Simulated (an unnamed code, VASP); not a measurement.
# TiS2: VASP beside the unnamed code

Wanted: the spread between two codes on one cell, functional and k mesh. The cell is taken from a series of runs on this material, whose earlier steps may have relaxed, scaled, displaced or heated it; both programs get it as it stands.

Main program and level: unnamed code; plane waves, with VASP 6.6.1 beside it; PBE with D3(BJ).

**1. The starting structure**

Symmetry: P-3m1, No. 164, trigonal system. Conventional cell: a = 3.389 Å, b = 3.389 Å, c = 5.758 Å, α = 90.00°, β = 90.00°, γ = 120.00°. Nearest to S lie 3 Ti at 2.42 Å. Ti has 6 S at 2.42 Å nearest. Farther neighbours and most contacts between anions are not listed.

**2. VASP: zone-centre phonons, PBE with D3(BJ)**

Second derivatives magnify differences that forces hide, and they need a tight electronic threshold.

Lines of VASP's logs that name or quote its potential files are left out.

Contents of INCAR:

```
SYSTEM = TiS2
PREC = Accurate
ENCUT = 500
EDIFF = 1E-08
NELM = 120
ISMEAR = 1
SIGMA = 0.2
LREAL = .FALSE.
ALGO = Normal
GGA = PE
IVDW = 12
NBANDS = 18
LASPH = .TRUE.
LORBIT = 11
LWAVE = .FALSE.
LCHARG = .FALSE.
ISIF = 2
IBRION = 6
NFREE = 2
POTIM = 0.015
NSW = 1
GGA_COMPAT = .FALSE.
KPAR = 2
```

Contents of POSCAR:

```
TiS2
1.0
    3.3887531053      0.0000000000      0.0000000000
   -1.6943765527      2.9347462764      0.0000000000
    0.0000000000      0.0000000000      5.7575163141
S Ti
2 1
Direct
    0.3333333333      0.6666666667      0.2473200781
    0.6666666667      0.3333333333      0.7526799219
    0.0000000000      0.0000000000      0.0000000000
```

Contents of KPOINTS:

```
Automatic mesh
0
Gamma
15 15 8
0 0 0
```

The projector-augmented-wave data sets are S and Ti_sv (PBE family, release 64).

The run is started by

```
$ mpirun -np 2 vasp_std
```

Numbers of over 12 decimals in the logs are rounded to 6 here.

Log:

```text
[banner, memory and clock lines left out]
running    2 mpi-ranks, on    1 nodes
 distrk:  each k-point on    1 cores,    2 groups
 distr:  one band on    1 cores,    1 groups

 POSCAR found type information on POSCAR S Ti
 POSCAR found :  2 types and       3 ions
 LDA part: xc-table for (Slater+PW92), standard interpolation
 POSCAR, INCAR and KPOINTS ok, starting setup
 FFT: planning ... GRIDC
 FFT: planning ... GRID_SOFT
 FFT: planning ... GRID
 WAVECAR not read
 entering main loop
       N       E                     dE             d eps       ncg     rms          rms(c)
DAV:   1     0.205714894136E+03    0.20571E+03   -0.11518E+04  6920   0.130E+03
DAV:   2    -0.238431902753E+01   -0.20810E+03   -0.20238E+03  7402   0.342E+02
DAV:   3    -0.228837141320E+02   -0.20499E+02   -0.20012E+02  9934   0.102E+02
DAV:   4    -0.236564322000E+02   -0.77272E+00   -0.77135E+00  8936   0.188E+01
DAV:   5    -0.236849574121E+02   -0.28525E-01   -0.28518E-01 10350   0.335E+00    0.146E+01
DAV:   6    -0.210092480834E+02    0.26757E+01   -0.30273E+01  8258   0.467E+01    0.110E+01
DAV:   7    -0.202184352815E+02    0.79081E+00   -0.16632E+01  8456   0.307E+01    0.608E+00
DAV:   8    -0.199922837928E+02    0.22615E+00   -0.30990E+00  7824   0.146E+01    0.278E+00
DAV:   9    -0.199320863435E+02    0.60197E-01   -0.41379E-01  8182   0.515E+00    0.707E-01
DAV:  10    -0.199318634276E+02    0.22292E-03   -0.23722E-02  8132   0.128E+00    0.400E-01
DAV:  11    -0.199342918063E+02   -0.24284E-02   -0.16082E-02 10186   0.949E-01    0.416E-01
DAV:  12    -0.199319331518E+02    0.23587E-02   -0.10081E-02  9344   0.732E-01    0.896E-02
DAV:  13    -0.199320026384E+02   -0.69487E-04   -0.25236E-04  7766   0.123E-01    0.724E-02
DAV:  14    -0.199319485998E+02    0.54039E-04   -0.22185E-04 10178   0.107E-01    0.122E-02
DAV:  15    -0.199319495085E+02   -0.90872E-06   -0.56978E-06  7640   0.190E-02    0.107E-02
DAV:  16    -0.199319485969E+02    0.91164E-06   -0.62395E-06  8480   0.165E-02    0.231E-03
DAV:  17    -0.199319486670E+02   -0.70077E-07   -0.41947E-07  8262   0.534E-03    0.177E-03
DAV:  18    -0.199319486547E+02    0.12243E-07   -0.94562E-08  7826   0.268E-03    0.152E-03
DAV:  19    -0.199319486623E+02   -0.76316E-08   -0.31818E-08  5986   0.141E-03
   1 F= -.21086330E+02 E0= -.21087210E+02  d E =0.264027E-02
[... from here on, the cycles between the ionic steps are left out ...]
   2 F= -.21085890E+02 E0= -.21086769E+02  d E =0.263626E-02
   3 F= -.21085890E+02 E0= -.21086769E+02  d E =0.263627E-02
   4 F= -.21085303E+02 E0= -.21086166E+02  d E =0.259019E-02
   5 F= -.21085149E+02 E0= -.21086044E+02  d E =0.268707E-02
   6 F= -.21086086E+02 E0= -.21086963E+02  d E =0.263073E-02
   7 F= -.21086086E+02 E0= -.21086963E+02  d E =0.263074E-02
   8 F= -.21084811E+02 E0= -.21085696E+02  d E =0.265416E-02
 Finite differences progress:
  Degree of freedom:   4/  4
  Displacement:        1/  2
  Total:               7/  8
 bond charge predicted
       N       E                     dE             d eps       ncg     rms          rms(c)
DAV:   1    -0.199026023929E+02    0.27825E-01   -0.24450E+00  8746   0.365E+01    0.429E-01
DAV:   2    -0.199300403617E+02   -0.27438E-01   -0.30570E-01  6920   0.464E+00    0.225E-01
DAV:   3    -0.199304404949E+02   -0.40013E-03   -0.63770E-03  9078   0.718E-01    0.133E-01
DAV:   4    -0.199304266043E+02    0.13891E-04   -0.14657E-03  8754   0.312E-01    0.851E-02
DAV:   5    -0.199304201035E+02    0.65009E-05   -0.34255E-04  8690   0.154E-01    0.322E-02
DAV:   6    -0.199304263247E+02   -0.62212E-05   -0.23056E-05  8564   0.415E-02    0.220E-02
DAV:   7    -0.199304268255E+02   -0.50087E-06   -0.31413E-06  8018   0.134E-02    0.853E-03
DAV:   8    -0.199304269987E+02   -0.17320E-06   -0.11390E-06  8170   0.797E-03    0.186E-03
DAV:   9    -0.199304269866E+02    0.12105E-07   -0.17560E-07  7910   0.323E-03    0.210E-03
DAV:  10    -0.199304269852E+02    0.13952E-08   -0.95739E-09  4516   0.698E-04
   9 F= -.21084811E+02 E0= -.21085696E+02  d E =0.265416E-02
 Finite differences progress:
  Degree of freedom:   4/  4
  Displacement:        2/  2
  Total:               8/  8
```

From OUTCAR (step 2):

```text
ion  position               nearest neighbor table
   1  0.333  0.667  0.247-   3 2.42   3 2.42   3 2.42
   2  0.667  0.333  0.753-   3 2.42   3 2.42   3 2.42
   3  0.000  0.000  0.000-   1 2.42   2 2.42   2 2.42   1 2.42   2 2.42   1 2.42

  LATTYP: Found a hexagonal cell.
 ALAT       =     3.3887531053
 C/A-ratio  =     1.6990073148

 Subroutine GETGRP returns: Found 12 space group operations
 (whereof 12 operations were pure point group operations)

The static configuration has the point symmetry D_3d.

 Found    192 irreducible k-points:

   k-points           NKPTS =    192   k-points in BZ     NKDIM =    192   number of bands    NBANDS=     18

   dimension x,y,z NGX =    28 NGY =   28 NGZ =   42
   dimension x,y,z NGXF=    56 NGYF=   56 NGZF=   84

   ENCUT  =  500.0 eV  36.75 Ry    6.06 a.u.   6.18  6.18 10.50*2*pi/ulx,y,z

   NELECT =      24.0000    total number of electrons

 k-points in reciprocal lattice and weights: Automatic mesh
   0.00000000  0.00000000  0.00000000       0.001
   0.06666667  0.00000000  0.00000000       0.003
   0.13333333  0.00000000  0.00000000       0.003
   0.20000000  0.00000000  0.00000000       0.003
   0.26666667  0.00000000  0.00000000       0.003
   0.33333333  0.00000000  0.00000000       0.003
   0.40000000  0.00000000  0.00000000       0.003
   0.46666667 -0.00000000  0.00000000       0.003
   0.06666667  0.06666667  0.00000000       0.003
[...]
0.33333333  0.26666667  0.50000000       0.007
   0.33333333  0.33333333  0.50000000       0.001

 Edisp (eV)   -1.15438

 average (electrostatic) potential at core
       1 -85.6890       2 -85.7406       3 -76.2940

 E-fermi :   5.4351

 k-point     1 :       0.0000    0.0000    0.0000
  band No.  band energies     occupation
    ...
      6      -6.6917      2.00000
      7       0.0903      2.00000
      8       2.6860      2.00000
      9       2.6860      2.00000
     10       5.3134      1.84764
     11       5.5601      0.13831
     12       5.5601      0.13831
     13       5.9510     -0.00161
     14       5.9510     -0.00161
     15       6.3422     -0.00000
    ...

 k-point     2 :       0.0667    0.0000    0.0000
  band No.  band energies     occupation
    ...
      8       2.5763      2.00000
      9       2.7051      2.00000
     10       5.0396      2.01718
     11       5.2466      2.03616
     12       5.3319      1.75770
     13       6.0921     -0.00003
     14       6.2451     -0.00000
     15       6.4575     -0.00000
     16       8.8302     -0.00000
     17       8.9387     -0.00000
    ...

 k-point     3 :       0.1333    0.0000    0.0000
  band No.  band energies     occupation
    ...
      8       2.3099      2.00000
      9       2.7556      2.00000
     10       4.1579      2.00000
     11       4.8237      2.00014
     12       5.2788      1.97032
     13       6.0638     -0.00008
     14       6.6002     -0.00000
     15       6.6967     -0.00000
     16       8.6574     -0.00000
     17       8.8939     -0.00000
    ...

 Edisp (eV)   -1.15438

  Total      -0.62411    -0.62411    -0.59618     0.00000     0.00000    -0.00000
  in kB     -17.46322   -17.46322   -16.68179     0.00000     0.00000    -0.00000
  external pressure =      -17.20 kB  Pullay stress =        0.00 kB

  energy-cutoff  :      500.00
  volume of cell :       57.26
      direct lattice vectors                 reciprocal lattice vectors
     3.388753105  0.000000000  0.000000000     0.295093791  0.170372480  0.000000000
    -1.694376553  2.934746276  0.000000000     0.000000000  0.340744959  0.000000000
     0.000000000  0.000000000  5.757516314     0.000000000  0.000000000  0.173686004

 POSITION                                       TOTAL-FORCE (eV/Angst)
 -----------------------------------------------------------------------------------
     -0.00000      1.95650      1.42395         0.000000      0.000000     -0.095537
      1.69438      0.97825      4.33357         0.000000     -0.000000     -0.106963
      0.00000      0.00000     -0.01500        -0.000000      0.000000      0.202500
 -----------------------------------------------------------------------------------
    total drift:                                0.000001      0.000000      0.000388

  FREE ENERGIE OF THE ION-ELECTRON SYSTEM (eV)
  ---------------------------------------------------
  free  energy   TOTEN  =       -21.0848110726 eV

  energy  without entropy=      -21.0874652340  energy(sigma->0) =      -21.08569579

 Eigenvectors and eigenvalues of the dynamical matrix
 ----------------------------------------------------

   1 f  =   10.967832 THz    68.912920 2PiTHz  365.847492 cm-1    45.359288 meV
             X         Y         Z           dx          dy          dz
     -0.000000  1.956498  1.423949    -0.000000    0.000000    0.462151
      1.694377  0.978249  4.333567    -0.000000    0.000000    0.462151
      0.000000  0.000000  0.000000     0.000000   -0.000000   -0.756857

   2 f  =    9.911392 THz    62.275111 2PiTHz  330.608443 cm-1    40.990204 meV
             X         Y         Z           dx          dy          dz
     -0.000000  1.956498  1.423949     0.000000   -0.000000    0.707107
      1.694377  0.978249  4.333567    -0.000000    0.000000   -0.707107
      0.000000  0.000000  0.000000    -0.000000    0.000000    0.000000

   3 f  =    7.151269 THz    44.932748 2PiTHz  238.540656 cm-1    29.575259 meV
             X         Y         Z           dx          dy          dz
     -0.000000  1.956498  1.423949     0.249703   -0.661550   -0.000000
      1.694377  0.978249  4.333567    -0.249703    0.661550    0.000000
      0.000000  0.000000  0.000000     0.000000   -0.000000    0.000000

   4 f  =    7.151269 THz    44.932748 2PiTHz  238.540656 cm-1    29.575259 meV
             X         Y         Z           dx          dy          dz
     -0.000000  1.956498  1.423949     0.661550    0.249703   -0.000000
      1.694377  0.978249  4.333567    -0.661550   -0.249703    0.000000
      0.000000  0.000000  0.000000    -0.000000   -0.000000   -0.000000

   5 f  =    4.407018 THz    27.690110 2PiTHz  147.002292 cm-1    18.225953 meV
             X         Y         Z           dx          dy          dz
     -0.000000  1.956498  1.423949     0.163538   -0.433273   -0.000000
      1.694377  0.978249  4.333567     0.163538   -0.433273   -0.000000
      0.000000  0.000000  0.000000    -0.266856    0.706999   -0.000000

   6 f  =    4.407018 THz    27.690110 2PiTHz  147.002292 cm-1    18.225953 meV
             X         Y         Z           dx          dy          dz
     -0.000000  1.956498  1.423949    -0.433273   -0.163538   -0.000000
      1.694377  0.978249  4.333567    -0.433273   -0.163538   -0.000000
      0.000000  0.000000  0.000000     0.706999    0.266856   -0.000000

   7 f/i=    0.003177 THz     0.019965 2PiTHz    0.105990 cm-1     0.013141 meV
             X         Y         Z           dx          dy          dz
     -0.000000  1.956498  1.423949    -0.000000   -0.000000    0.535179
      1.694377  0.978249  4.333567    -0.000000   -0.000000    0.535179
      0.000000  0.000000  0.000000    -0.000000   -0.000000    0.653581

   8 f/i=    0.006619 THz     0.041588 2PiTHz    0.220785 cm-1     0.027374 meV
             X         Y         Z           dx          dy          dz
     -0.000000  1.956498  1.423949     0.123549    0.519870    0.000000
      1.694377  0.978249  4.333567     0.123549    0.519870    0.000000
      0.000000  0.000000  0.000000     0.151430    0.637189    0.000000

   9 f/i=    0.006619 THz     0.041588 2PiTHz    0.220785 cm-1     0.027374 meV
             X         Y         Z           dx          dy          dz
     -0.000000  1.956498  1.423949    -0.519870    0.123549    0.000000
      1.694377  0.978249  4.333567    -0.519870    0.123549    0.000000
      0.000000  0.000000  0.000000    -0.637189    0.151430    0.000000

 ELASTIC MODULI CONTR FROM IONIC RELAXATION (kBar)
 Direction    XX          YY          ZZ          XY          YZ          ZX
 --------------------------------------------------------------------------------
 XX        -374.9671   -275.9346   -629.6511      0.0000    184.5668     -0.0000
 YY        -275.9346   -374.9671   -629.6511      0.0000   -184.5668      0.0000
 ZZ        -629.6511   -629.6511  -1218.1884      0.0000      0.0000      0.0000
 XY           0.0000      0.0000      0.0000    -49.5162      0.0000    184.5666
 YZ         184.5668   -184.5668      0.0000      0.0000   -687.9539      0.0000
 ZX          -0.0000      0.0000      0.0000    184.5666      0.0000   -687.9528
 --------------------------------------------------------------------------------

 total charge
# of ion       s       p       d       tot
------------------------------------------
    1        1.356   2.377   0.000   3.733
    2        1.356   2.377   0.000   3.733
    3        2.190   6.196   1.807  10.193
--------------------------------------------------
tot          4.903  10.949   1.807  17.659

[... 3 further parts left out ...]
```

CONTCAR:

```
TiS2
   1.00000000000000
     3.3887531053000002    0.0000000000000000    0.0000000000000000
    -1.6943765527000001    2.9347462763999999    0.0000000000000000
     0.0000000000000000    0.0000000000000000    5.7575163141000001
  S               Ti
     2     1
Direct
     0.3333333332999970    0.6666666667000030    0.2473200781000031
     0.6666666667000030    0.3333333332999970    0.7526799218999969
     0.0000000000000000    0.0000000000000000   -0.0026052900559336
```

Levels, forces or a CONTCAR printed for this step are those of its last displaced cell, not of the structure at rest.

[end of part 1 of 2]

[Lines on the potential files, build, host, timing and source positions are cut from VASP's logs without a mark.]

[Logs are printed without paths, hosts, clocks, repeated set-up lines and the standing remarks that a program may print on its own settings, such as how far it seeks lower states.]

[Hosts, paths, dates, database ids (printed as entryN), source tags and the programs' standing remarks are cut or masked in the printed files.]

[VASP runs that did not converge can be left out without a line of their own.]
